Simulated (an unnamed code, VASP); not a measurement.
# Cross-check of ZnPS3 between VASP and the unnamed code, part 2 of 2

Wanted: the spread between two codes on one cell, functional and k mesh. The cell is taken from a series of runs on this material, whose earlier steps may have relaxed, scaled, displaced or heated it; both programs get it as it stands.

VASP 6.6.1 and the unnamed code.

So far: Starting point; the unnamed code: single point, PBE0.

## Step 3: VASP: single point, PBE0

Level of this step: PBE0; plane waves and PAW (Zn, P, S) (VASP).

The same cell, functional and mesh now go to VASP, with its own data sets.

Lines of VASP's logs that name or quote its potential files are left out.

The run reads the wave functions of an earlier VASP run, which isn't shown here.

The input, INCAR:

```
SYSTEM = ZnPS3
PREC = Accurate
ENCUT = 400
EDIFF = 1E-06
NELM = 100
ISMEAR = 0
SIGMA = 0.01
LREAL = .FALSE.
ALGO = Normal
LHFCALC = .TRUE.
AEXX = 0.25
GGA = PE
LASPH = .TRUE.
NBANDS = 45
PRECFOCK = Fast
LORBIT = 11
LWAVE = .FALSE.
LCHARG = .FALSE.
KPAR = 4
NCORE = 2
ISIF = 2
```

The input, POSCAR:

```
ZnPS3
1.0
    2.9241439516     -5.0686337764      0.0002131003
    2.9241439516      5.0686337764      0.0002131003
   -1.9314010456      0.0000000000      6.3013826400
Zn P S
2 2 6
Direct
    0.6674819479      0.3325180521      0.0000000000
    0.3325180521      0.6674819479      0.0000000000
    0.9420357264      0.9420357264      0.8265338672
    0.0579642736      0.0579642736      0.1734661328
    0.5801548021      0.9164201668      0.7487598531
    0.0835798332      0.4198451979      0.2512401469
    0.7465943414      0.7465943414      0.2505942246
    0.2534056586      0.2534056586      0.7494057754
    0.4198451979      0.0835798332      0.2512401469
    0.9164201668      0.5801548021      0.7487598531
```

The input, KPOINTS:

```
Automatic mesh
0
Gamma
4 4 2
0 0 0
```

Potentials, in the order of the species: Zn, P and S (PBE family, release 64).

Command:

```bash
$ mpirun -np 8 vasp_std
```

Numbers of over 12 decimals in the logs are rounded to 6 here.

The log of the run:

```text
[banner, memory and clock lines left out]
running    8 mpi-ranks, on    1 nodes
 distrk:  each k-point on    2 cores,    4 groups
 distr:  one band on    2 cores,    1 groups

 POSCAR found type information on POSCAR ZnP S
 POSCAR found :  3 types and      10 ions
 LDA part: xc-table for (Slater+PW92), standard interpolation
 found WAVECAR, reading the header
 POSCAR, INCAR and KPOINTS ok, starting setup
 FFT: planning ... GRIDC
 FFT: planning ... GRID_SOFT
 FFT: planning ... GRID
 reading WAVECAR
 the WAVECAR file was read successfully
 initial charge from wavefunction
 entering main loop
       N       E                     dE             d eps       ncg     rms          rms(c)
DAV:   1    -0.559224935034E+02   -0.55922E+02   -0.18921E+00  1714   0.325E+01    0.358E+00
DAV:   2    -0.559540940726E+02   -0.31601E-01   -0.78425E-01  1613   0.974E+00    0.254E+00
DAV:   3    -0.559579692068E+02   -0.38751E-02   -0.98722E-02  1929   0.278E+00    0.156E+00
DAV:   4    -0.559581682991E+02   -0.19909E-03   -0.12827E-02  1483   0.672E-01    0.819E-01
DAV:   5    -0.559576052268E+02    0.56307E-03   -0.99567E-04  1550   0.198E-01    0.447E-01
DAV:   6    -0.559574684690E+02    0.13676E-03   -0.42380E-04  1461   0.105E-01    0.245E-01
DAV:   7    -0.559574249743E+02    0.43495E-04   -0.72942E-05  1477   0.379E-02    0.145E-01
DAV:   8    -0.559574039833E+02    0.20991E-04   -0.13381E-05  1305   0.176E-02    0.834E-02
DAV:   9    -0.559573970571E+02    0.69262E-05   -0.67755E-06  1345   0.113E-02    0.457E-02
DAV:  10    -0.559573944512E+02    0.26058E-05   -0.12552E-06   800   0.591E-03    0.256E-02
DAV:  11    -0.559573931899E+02    0.12614E-05   -0.38994E-07   775   0.427E-03    0.140E-02
DAV:  12    -0.559573926027E+02    0.58721E-06   -0.26999E-07   775   0.384E-03
   1 F= -.55957393E+02 E0= -.55957393E+02  d E =-.119602E-16
```

OUTCAR, selected parts (step 3):

```text
ion  position               nearest neighbor table
   1  0.667  0.333  0.000-   5 2.50   6 2.50   9 2.50  10 2.50   7 2.51   8 2.51
   2  0.333  0.667  0.000-   9 2.50  10 2.50   5 2.50   6 2.50   7 2.51   8 2.51
   3  0.942  0.942  0.827-   5 2.03  10 2.03   8 2.03   4 2.19
   4  0.058  0.058  0.173-   6 2.03   9 2.03   7 2.03   3 2.19
   5  0.580  0.916  0.749-   3 2.03   1 2.50   2 2.50
   6  0.084  0.420  0.251-   4 2.03   1 2.50   2 2.50
   7  0.747  0.747  0.251-   4 2.03   2 2.51   1 2.51
   8  0.253  0.253  0.749-   3 2.03   2 2.51   1 2.51
   9  0.420  0.084  0.251-   4 2.03   2 2.50   1 2.50
  10  0.916  0.580  0.749-   3 2.03   2 2.50   1 2.50

  LATTYP: Found a base centered monoclinic cell.
 ALAT       =     5.8482879187
 B/A-ratio  =     1.7333735434
 C/A-ratio  =     1.1269504758
 COS(beta)  =    -0.2929784061

 Subroutine GETGRP returns: Found  4 space group operations
 (whereof  4 operations were pure point group operations)

The static configuration has the point symmetry C_2h.

 Found     14 irreducible k-points:

   k-points           NKPTS =     14   k-points in BZ     NKDIM =     32   number of bands    NBANDS=     45

   dimension x,y,z NGX =    40 NGY =   40 NGZ =   48
   dimension x,y,z NGXF=    80 NGYF=   80 NGZF=   96

   ENCUT  =  400.0 eV  29.40 Ry    5.42 a.u.   9.54  9.54 10.75*2*pi/ulx,y,z

   NELECT =      70.0000    total number of electrons

 k-points in reciprocal lattice and weights: Automatic mesh
   0.00000000  0.00000000  0.00000000       0.031
   0.25000000 -0.00000000  0.00000000       0.125
   0.50000000 -0.00000000  0.00000000       0.062
   0.25000000  0.25000000  0.00000000       0.062
   0.50000000  0.25000000  0.00000000       0.125
  -0.25000000  0.25000000  0.00000000       0.062
   0.50000000  0.50000000  0.00000000       0.031
   0.00000000  0.00000000  0.50000000       0.031
   0.25000000 -0.00000000  0.50000000       0.125
[...]
-0.25000000  0.25000000  0.50000000       0.062
   0.50000000  0.50000000  0.50000000       0.031

  exchange ACFDT corr.  =         0.00000000  see jH, gK, PRB 81, 115126

 average (electrostatic) potential at core
       1 -26.5535       2 -26.5535       3 -82.0999       4 -82.0999       5 -82.9741
       6 -82.9741       7 -82.9927       8 -82.9927       9 -82.9741      10 -82.9741

 E-fermi :   3.0584

 k-point     1 :       0.0000    0.0000    0.0000
  band No.  band energies     occupation
    ...
     31       1.6151      2.00000
     32       2.1585      2.00000
     33       2.2338      2.00000
     34       2.6558      2.00000
     35       2.7059      2.00000
     36       7.2716      0.00000
     37       8.3862      0.00000
     38       8.4170      0.00000
     39       8.6923      0.00000
     40       9.0857      0.00000
    ...

 k-point     2 :       0.2500   -0.0000    0.0000
  band No.  band energies     occupation
    ...
     31       1.5793      2.00000
     32       1.9461      2.00000
     33       2.0811      2.00000
     34       2.2239      2.00000
     35       2.4787      2.00000
     36       8.0262      0.00000
     37       8.3935      0.00000
     38       8.6747      0.00000
     39       8.8042      0.00000
     40       8.9449      0.00000
    ...

 k-point     3 :       0.5000   -0.0000    0.0000
  band No.  band energies     occupation
    ...
     31       1.7136      2.00000
     32       1.8616      2.00000
     33       1.9425      2.00000
     34       2.4334      2.00000
     35       2.8131      2.00000
     36       7.7814      0.00000
     37       8.0065      0.00000
     38       8.2724      0.00000
     39       8.4492      0.00000
     40       8.8562      0.00000
    ...

  Total        2.9647093      2.9785719      4.0217418      0.0000000      0.0000000     -0.0852161
  in kB       25.4288951     25.5477969     34.4952711      0.0000000      0.0000000     -0.7309150
  external PRESSURE =      28.4906544 kB  Pullay stress =       0.0000000 kB

  energy-cutoff  :      400.00
  volume of cell :      186.79
      direct lattice vectors                 reciprocal lattice vectors
     2.924143952 -5.068633776  0.000213100     0.170986395 -0.098645912  0.052408070
     2.924143952  5.068633776  0.000213100     0.170986395  0.098645912  0.052408070
    -1.931401046  0.000000000  6.301382640    -0.000011565  0.000000000  0.158691786

 POSITION                                       TOTAL-FORCE (eV/Angst)
 -----------------------------------------------------------------------------------
      2.92414     -1.69781      0.00021         0.000000     -0.002951      0.000000
      2.92414      1.69781      0.00021         0.000000      0.002951      0.000000
      3.91293      0.00000      5.20871         0.003433     -0.000000      0.033807
      0.00396      0.00000      1.09310        -0.003433     -0.000000     -0.033807
      2.93005      1.70441      4.71854         0.268331     -0.433176     -0.104711
      0.98684      1.70441      1.58327        -0.268331     -0.433176      0.104711
      3.88230      0.00000      1.57941         0.526707     -0.000000      0.102804
      0.03459      0.00000      4.72240        -0.526707     -0.000000     -0.102804
      0.98684     -1.70441      1.58327        -0.268331      0.433176      0.104711
      2.93005     -1.70441      4.71854         0.268331      0.433176     -0.104711
 -----------------------------------------------------------------------------------
    total drift:                                0.000001     -0.000005      0.000003

  FREE ENERGIE OF THE ION-ELECTRON SYSTEM (eV)
  ---------------------------------------------------
  free  energy   TOTEN  =       -55.9573926027 eV

  energy  without entropy=      -55.9573926027  energy(sigma->0) =      -55.95739260

 total charge
# of ion       s       p       d       tot
------------------------------------------
    1        0.427   0.403   9.858  10.688
    2        0.427   0.403   9.858  10.688
    3        0.982   1.447   0.000   2.430
    4        0.982   1.447   0.000   2.430
    5        1.354   2.395   0.000   3.749
    6        1.354   2.395   0.000   3.749
    7        1.352   2.399   0.000   3.751
    8        1.352   2.399   0.000   3.751
    9        1.354   2.395   0.000   3.749
   10        1.354   2.395   0.000   3.749
--------------------------------------------------
tot         10.939  18.079  19.715  48.733

[... 3 further parts left out ...]
```

The run ends at a pressure of 2.85 GPa, with forces up to 0.54 eV/Å.

## Step 4: Side by side

Known differences besides the potentials themselves: exact exchange at q = 0 is treated differently, which shows on coarse meshes; VASP keeps PBE cores, the unnamed code makes them for the functional; fixed occupations in the unnamed code, narrow Gaussian smearing in VASP; the cutoff is 420 eV in the unnamed code and 400 eV in VASP; VASP takes a coarser grid for exact exchange (PRECFOCK = Fast). Total energies have different zeros and are not compared.

Both answers:

```
              quantity  unnamed  VASP  difference
gap on the k mesh (eV)   4.237  4.268      -0.031
```

A gap on the mesh is an upper bound, since the band edges may lie between its points.

## Step 5: Outcome

```json
{
 "difference in gap on the k mesh (single point, PBE0)": "-0.031 eV"
}
```

**Reading.** The difference in gap on the k mesh is -0.031 eV (single point, PBE0), within the 0.08 eV picked in this series as the mark of a large difference. Such differences can come from data sets, numerical settings and the points named under the comparisons, not from the functional's error against experiment.

[Lines on the potential files, build, host, timing and source positions are cut from VASP's logs without a mark.]

[Logs are printed without paths, hosts, clocks, repeated set-up lines and the standing remarks that a program may print on its own settings, such as how far it seeks lower states.]

[Hosts, paths, dates, database ids (printed as entryN), source tags and the programs' standing remarks are cut or masked in the printed files.]

[VASP runs that did not converge can be left out without a line of their own.]
